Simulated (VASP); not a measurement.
# CdCO3 (Otavite) (R-3c) in VASP: single point with LDA

Aim: the single point of CdCO3 (Otavite) with LDA.

All numbers are computed with VASP 6.6.1; they aren't measurements. Logs are shortened: lines on timing, memory, paths and dates and some standing lists are left out, and cuts for length are marked.

### 1 The cell of the first run

Symmetry: R-3c, No. 167, trigonal system. The conventional cell has a = 4.920 Å, b = 4.920 Å, c = 16.298 Å, α = 90.00°, β = 90.00°, γ = 120.00°. Cd (site symmetry -3) has 6 O at 2.29 Å within 3.0 Å. C (site symmetry 32) has 3 O at 1.29 Å within 1.7 Å. O (site symmetry 2) has 1 C at 1.29 Å within 1.7 Å.

### 2 Single point, LDA

The input, INCAR:

```
SYSTEM = CdCO3
  PREC = Accurate
  ENCUT = 520
  EDIFF = 1E-7
  ISMEAR = 0
  SIGMA = 0.01
  LREAL = .FALSE.
  LASPH = .TRUE.
  NELM = 80
  ALGO = Normal
  ISIF = 2
  LWAVE = .FALSE.
  LCHARG = .FALSE.
  NBANDS = 45
  LUSENCCL = .FALSE.
```

The input, KPOINTS:

```
regular mesh
0
G
  4 4 4
  0 0 0
```

The input, POSCAR:

```
CdCO3
1.0
    2.4602000000      1.4203971323      5.4326666667
   -2.4602000000      1.4203971323      5.4326666667
    0.0000000000     -2.8407942645      5.4326666667
Cd C O
2 2 6
Direct
    0.0000000000      0.0000000000      0.0000000000
    0.5000000000      0.5000000000      0.5000000000
    0.2500000000      0.2500000000      0.2500000000
    0.7500000000      0.7500000000      0.7500000000
    0.5114000000      0.9886000000      0.2500000000
    0.2500000000      0.5114000000      0.9886000000
    0.9886000000      0.2500000000      0.5114000000
    0.4886000000      0.0114000000      0.7500000000
    0.7500000000      0.4886000000      0.0114000000
    0.0114000000      0.7500000000      0.4886000000
```

Potentials or basis: VASP PAW LDA potentials, release 64 (Cd, C, O).

Launch:

```bash
$ cat potpaw_LDA.64/Cd/POTCAR potpaw_LDA.64/C/POTCAR potpaw_LDA.64/O/POTCAR > POTCAR
$ mpirun -np 1 vasp_std > vasp.out
```

OUTCAR:

```text
SYSTEM = CdCO3
   PREC = Accurate
   ENCUT = 520
   EDIFF = 1E-7
   ISMEAR = 0
   LREAL = .FALSE.
   LASPH = .TRUE.
   NELM = 80
   ISIF = 2

 ion  position               nearest neighbor table
   1  0.000  0.000  0.000-   7 2.29  10 2.29   9 2.29   6 2.29   5 2.29   8 2.29
   2  0.500  0.500  0.500-   6 2.29   9 2.29   7 2.29  10 2.29   5 2.29   8 2.29
   3  0.250  0.250  0.250-   5 1.29   6 1.29   7 1.29
   4  0.750  0.750  0.750-   8 1.29   9 1.29  10 1.29
   5  0.511  0.989  0.250-   3 1.29   2 2.29   1 2.29
   6  0.250  0.511  0.989-   3 1.29   2 2.29   1 2.29
   7  0.989  0.250  0.511-   3 1.29   1 2.29   2 2.29
   8  0.489  0.011  0.750-   4 1.29   2 2.29   1 2.29
   9  0.750  0.489  0.011-   4 1.29   2 2.29   1 2.29
  10  0.011  0.750  0.489-   4 1.29   1 2.29   2 2.29

  LATTYP: Found a trigonal (rhomboedric) cell.
 ALAT       =     6.1305773925
 COS(alpha) =     0.6779168053

  Lattice vectors:

 A1 = (   2.4602000000,   1.4203971323,   5.4326666667)
 A2 = (  -2.4602000000,   1.4203971323,   5.4326666667)
 A3 = (   0.0000000000,  -2.8407942645,   5.4326666667)

Analysis of symmetry for initial positions (statically):
=====================================================================
 Subroutine PRICEL returns:
 Original cell was already a primitive cell.

 Routine SETGRP: Setting up the symmetry group for a
 trigonal (rhombohedral) supercell.

 Subroutine GETGRP returns: Found 12 space group operations
 (whereof  6 operations were pure point group operations)
 out of a pool of 12 trial point group operations.

The static configuration has the point symmetry S_6 .
 The point group associated with its full space group is D_3d.

Analysis of symmetry for dynamics (positions and initial velocities):
=====================================================================
 Subroutine PRICEL returns:
 Original cell was already a primitive cell.

 Routine SETGRP: Setting up the symmetry group for a
 trigonal (rhombohedral) supercell.

 Subroutine GETGRP returns: Found 12 space group operations
 (whereof  6 operations were pure point group operations)
 out of a pool of 12 trial point group operations.

The dynamic configuration has the point symmetry S_6 .
 The point group associated with its full space group is D_3d.

 Subroutine INISYM returns: Found 12 space group operations
 (whereof  6 operations are pure point group operations),
 and found     1 'primitive' translations

----------------------------------------------------------------------------------------

                                     Primitive cell

  volume of cell :     113.9055

  direct lattice vectors                    reciprocal lattice vectors
     2.460200000  1.420397132  5.432666667     0.203235509  0.117338076  0.061357222
    -2.460200000  1.420397132  5.432666667    -0.203235509  0.117338076  0.061357222
     0.000000000 -2.840794264  5.432666667     0.000000000 -0.234676152  0.061357222

  length of vectors
     6.130577392  6.130577392  6.130577392     0.242564641  0.242564641  0.242564641

  position of ions in fractional coordinates (direct lattice)
     0.000000000  0.000000000  0.000000000
     0.500000000  0.500000000  0.500000000
     0.250000000  0.250000000  0.250000000
     0.750000000  0.750000000  0.750000000
     0.511400000  0.988600000  0.250000000
     0.250000000  0.511400000  0.988600000
     0.988600000  0.250000000  0.511400000
     0.488600000  0.011400000  0.750000000
     0.750000000  0.488600000  0.011400000
     0.011400000  0.750000000  0.488600000

  ion indices of the primitive-cell ions
   primitive index   ion index
                 1           1
                 2           2
                 3           3
                 4           4
                 5           5
                 6           6
                 7           7
                 8           8
                 9           9
                10          10

----------------------------------------------------------------------------------------

 KPOINTS: regular mesh

Automatic generation of k-mesh.
 Grid dimensions read from file:
 generate k-points for:    4    4    4

 Generating k-lattice:

  Cartesian coordinates                     Fractional coordinates (reciprocal lattice)
     0.050808877  0.029334519  0.015339305     0.250000000  0.000000000  0.000000000
    -0.050808877  0.029334519  0.015339305     0.000000000  0.250000000  0.000000000
     0.000000000 -0.058669038  0.015339305    -0.000000000 -0.000000000  0.250000000

  Length of vectors
     0.060641160  0.060641160  0.060641160

  Shift w.r.t. Gamma in fractional coordinates (k-lattice)
     0.000000000  0.000000000  0.000000000

 Subroutine IBZKPT returns following result:
 ===========================================

 Found     13 irreducible k-points:

 Following reciprocal coordinates:
            Coordinates               Weight
  0.000000  0.000000  0.000000      1.000000
  0.250000  0.000000  0.000000      6.000000
  0.500000  0.000000  0.000000      3.000000
  0.250000  0.250000  0.000000      6.000000
  0.500000  0.250000  0.000000     12.000000
 -0.250000  0.250000  0.000000      6.000000
  0.500000  0.500000  0.000000      3.000000
  0.250000  0.250000  0.250000      2.000000
  0.500000  0.250000  0.250000      6.000000
 -0.250000  0.250000  0.250000      6.000000
  0.500000  0.500000  0.250000      6.000000
 -0.250000  0.500000  0.250000      6.000000
  0.500000  0.500000  0.500000      1.000000
   k-points           NKPTS =     13   k-points in BZ     NKDIM =     13   number of bands    NBANDS=     45
   number of dos      NEDOS =    301   number of ions     NIONS =     10
   total plane-waves  NPLWV = 110592
   dimension x,y,z NGX =    48 NGY =   48 NGZ =   48
   dimension x,y,z NGXF=    96 NGYF=   96 NGZF=   96
   ions per type =               2   2   6
   NGX,Y,Z   is equivalent  to a cutoff of  13.02, 13.02, 13.02 a.u.
   NGXF,Y,Z  is equivalent  to a cutoff of  26.03, 26.03, 26.03 a.u.
 SYSTEM =  CdCO3
   PREC   = accura    normal or accurate (medium, high low for compatibility)
   ISTART =      0    job   : 0-new  1-cont  2-samecut
   ICHARG =      2    charge: 1-file 2-atom 10-const
   ISPIN  =      1    spin polarized calculation?
   LNONCOLLINEAR =      F non collinear calculations
   LSORBIT =      F    spin-orbit coupling
   LASPH  =      T    aspherical Exc in radial PAW
   ENCUT  =  520.0 eV  38.22 Ry    6.18 a.u.  11.40 11.40 11.40*2*pi/ulx,y,z
   NELM   =     80;   NELMIN=  2; NELMDL= -5     # of ELM steps
   EDIFF  = 0.1E-06   stopping-criterion for ELM
   LREAL  =      F    real-space projection
   EDIFFG = 0.1E-05   stopping-criterion for IOM
   NSW    =      0    number of steps for IOM
   IBRION =     -1    ionic relax: 0-MD 1-quasi-New 2-CG
   NFREE  =      0    steps in history (QN), initial steepest desc. (CG)
   ISIF   =      2    stress and relaxation
   ISYM   =      2    0-nonsym 1-usesym 2-fastsym
   POTIM  = 0.5000    time-step for ionic-motion
   TEBEG  =    0.0;   TEEND  =   0.0 temperature during run
   PSTRESS=    0.0 pullay stress
   NELECT =      68.0000    total number of electrons
   NUPDOWN=      -1.0000    fix difference up-down
   EMIN   =  10.00;   EMAX   =-10.00  energy-range for DOS
   EFERMI =   0.00;   METHOD = LEGACY
   ISMEAR =     0;   SIGMA  =   0.01  broadening in eV -4-tet -1-fermi 0-gaus
   EFERMI_NEDOS =   21; number of points for ismear=-14 and -15
   IALGO  =     38    algorithm
   IMIX   =      4    mixing-type and parameters
     AMIX     =   0.40;   BMIX     =  1.00
     AMIX_MAG =   1.60;   BMIX_MAG =  1.00
  volume/ion in A,a.u.               =      11.39        76.87
  Fermi-wavevector in a.u.,A,eV,Ry     =   1.378467  2.604924 25.853391  1.900171
  Thomas-Fermi vector in A             =   2.503526
   LORBIT       =      0    0 simple, 1 ext, 2 COOP (PROOUT), +10 PAW based schemes
   GGA     = CA    functional components
   LHFCALC =     F    Hartree Fock is set to
   AEXX    =    0.0000 exact exchange contribution
   IVDW    =     0    specifies the selected vdW correction
   LEPSILON=     F    determine dielectric tensor
   LRPA    =     F    only Hartree local field effects (RPA)
 non-spin polarized calculation
 Gauss-broadening in eV      SIGMA  =   0.01
  energy-cutoff  :      520.00
  volume of cell :      113.91
 maximum number of plane-waves:      3093
 NGX is ok and might be reduce to    48
   NGX = 23   NGY = 23   NGZ = 23

 number of electron      67.9999985 magnetization

 Free energy of the ion-electron system (eV)
  ---------------------------------------------------
  ext. energy  EPLUGINS =         0.00000000
  ---------------------------------------------------
  free energy    TOTEN  =       -71.06360768 eV

  energy without entropy =      -71.06360768  energy(sigma->0) =      -71.06360768

 E-fermi :   1.1368     XC(G=0): -11.0469

 val. band max:        1.0852910733   @ k =   0.5000   0.5000   0.0000
 cond. band min:       3.8591811610   @ k =   0.0000   0.0000   0.0000
 fundamental gap:      2.7738900877
 Fermi energy:         1.1368339314

 k-point     1 :       0.0000    0.0000    0.0000
  band No.  band energies     occupation
      1     -21.1581      2.00000
      2     -20.8624      2.00000
      3     -17.8450      2.00000
      4     -17.8450      2.00000
      5     -17.6896      2.00000
      6     -17.6896      2.00000
[... 37 lines left out ...]
     44      11.8179      0.00000
     45      12.4635      0.00000

 k-point     2 :       0.2500    0.0000    0.0000
  band No.  band energies     occupation
      1     -21.0817      2.00000
      2     -20.8819      2.00000
      3     -17.8554      2.00000
      4     -17.8352      2.00000
      5     -17.7862      2.00000
      6     -17.7336      2.00000
[... 520 lines left out ...]
 k-point    13 :       0.5000    0.5000    0.5000
  band No.  band energies     occupation
      1     -21.0125      2.00000
      2     -21.0125      2.00000
      3     -17.7681      2.00000
      4     -17.7681      2.00000
      5     -17.7681      2.00000
      6     -17.7681      2.00000
[... 37 lines left out ...]
     44      10.8316      0.00000
     45      12.4605      0.00000

------------------------ aborting loop because EDIFF is reached ----------------------------------------

  FORCE on cell =-STRESS in cart. coord.  units (eV):
  Direction    XX          YY          ZZ          XY          YZ          ZX
  --------------------------------------------------------------------------------------
  -------------------------------------------------------------------------------------
  Total       -1.4130752     -1.4130752     -2.7331047     -0.0000000     -0.0000000      0.0000000
  in kB      -19.8761075    -19.8761075    -38.4434483     -0.0000000     -0.0000000      0.0000000
  external PRESSURE =     -26.0652211 kB  Pullay stress =       0.0000000 kB

 VOLUME and BASIS-vectors are now :
 -----------------------------------------------------------------------------
  energy-cutoff  :      520.00
  volume of cell :      113.91
      direct lattice vectors                 reciprocal lattice vectors
     2.460200000  1.420397132  5.432666667     0.203235509  0.117338076  0.061357222
    -2.460200000  1.420397132  5.432666667    -0.203235509  0.117338076  0.061357222
     0.000000000 -2.840794264  5.432666667     0.000000000 -0.234676152  0.061357222

 POSITION                                       TOTAL-FORCE (eV/Angst)
 -----------------------------------------------------------------------------------
      0.00000      0.00000      0.00000        -0.000000      0.000000      0.000000
      0.00000      0.00000      8.14900        -0.000000      0.000000      0.000000
      0.00000      0.00000      4.07450        -0.000000      0.000000     -0.000000
      0.00000      0.00000     12.22350        -0.000000      0.000000      0.000000
     -1.17401      1.42040      9.50717         0.206070      0.000000      0.000000
     -0.64310     -1.72692      9.50717        -0.103035      0.178461     -0.000000
      1.81710      0.30652      9.50717        -0.103035     -0.178461      0.000000
      1.17401     -1.42040      6.79083        -0.206070      0.000000      0.000000
      0.64310      1.72692      6.79083         0.103035     -0.178461      0.000000
     -1.81710     -0.30652      6.79083         0.103035      0.178461      0.000000
 -----------------------------------------------------------------------------------
    total drift:                                0.000000      0.000000     -0.000000

  FREE ENERGIE OF THE ION-ELECTRON SYSTEM (eV)
  ---------------------------------------------------
  free  energy   TOTEN  =       -71.0636076776 eV

  energy  without entropy=      -71.0636076776  energy(sigma->0) =      -71.06360768
```

Wall time 64 s (1 × NVIDIA H100 80GB with 1 thread of AMD EPYC 7R13 (Zen 3), shared host); peak memory 1.3 GiB.

What came out:

```yaml
Free_energy: -71.0636 eV
Pressure: -2.6 GPa
Largest_force: 0.206 eV/Å
Band_gap_on_the_k_mesh: 2.77 eV, indirect (least direct gap 3.73 eV)
```

Forces in eV/Å, atoms in the order of the input:
```
Cd   0.000  0.000  0.000
Cd   0.000  0.000  0.000
C    0.000  0.000  0.000
C    0.000  0.000  0.000
O    0.206  0.000  0.000
O   -0.103  0.178  0.000
O   -0.103 -0.178  0.000
O   -0.206  0.000  0.000
O    0.103 -0.178  0.000
O    0.103  0.178  0.000
```

Levels at points of the mesh, in eV from the valence-band top:
| k point | band 31 | band 32 | band 33 | band 34 | band 35 | band 36 | band 37 | band 38 |
| --- | --- | --- | --- | --- | --- | --- | --- | --- |
| (0.00, 0.00, 0.00) | -1.35 | -1.35 | -0.95 | -0.95 | 2.77 | 4.10 | 4.87 | 7.77 |
| (0.50, 0.00, 0.00) | -1.33 | -1.33 | -0.37 | -0.37 | 4.79 | 4.79 | 5.52 | 5.52 |
| (0.50, 0.50, 0.00) | -1.63 | -1.14 | -0.83 | 0.00 | 4.95 | 5.23 | 5.58 | 6.05 |
| (0.50, 0.50, 0.50) | -1.57 | -1.57 | -1.57 | -1.57 | 3.35 | 3.35 | 5.95 | 5.95 |
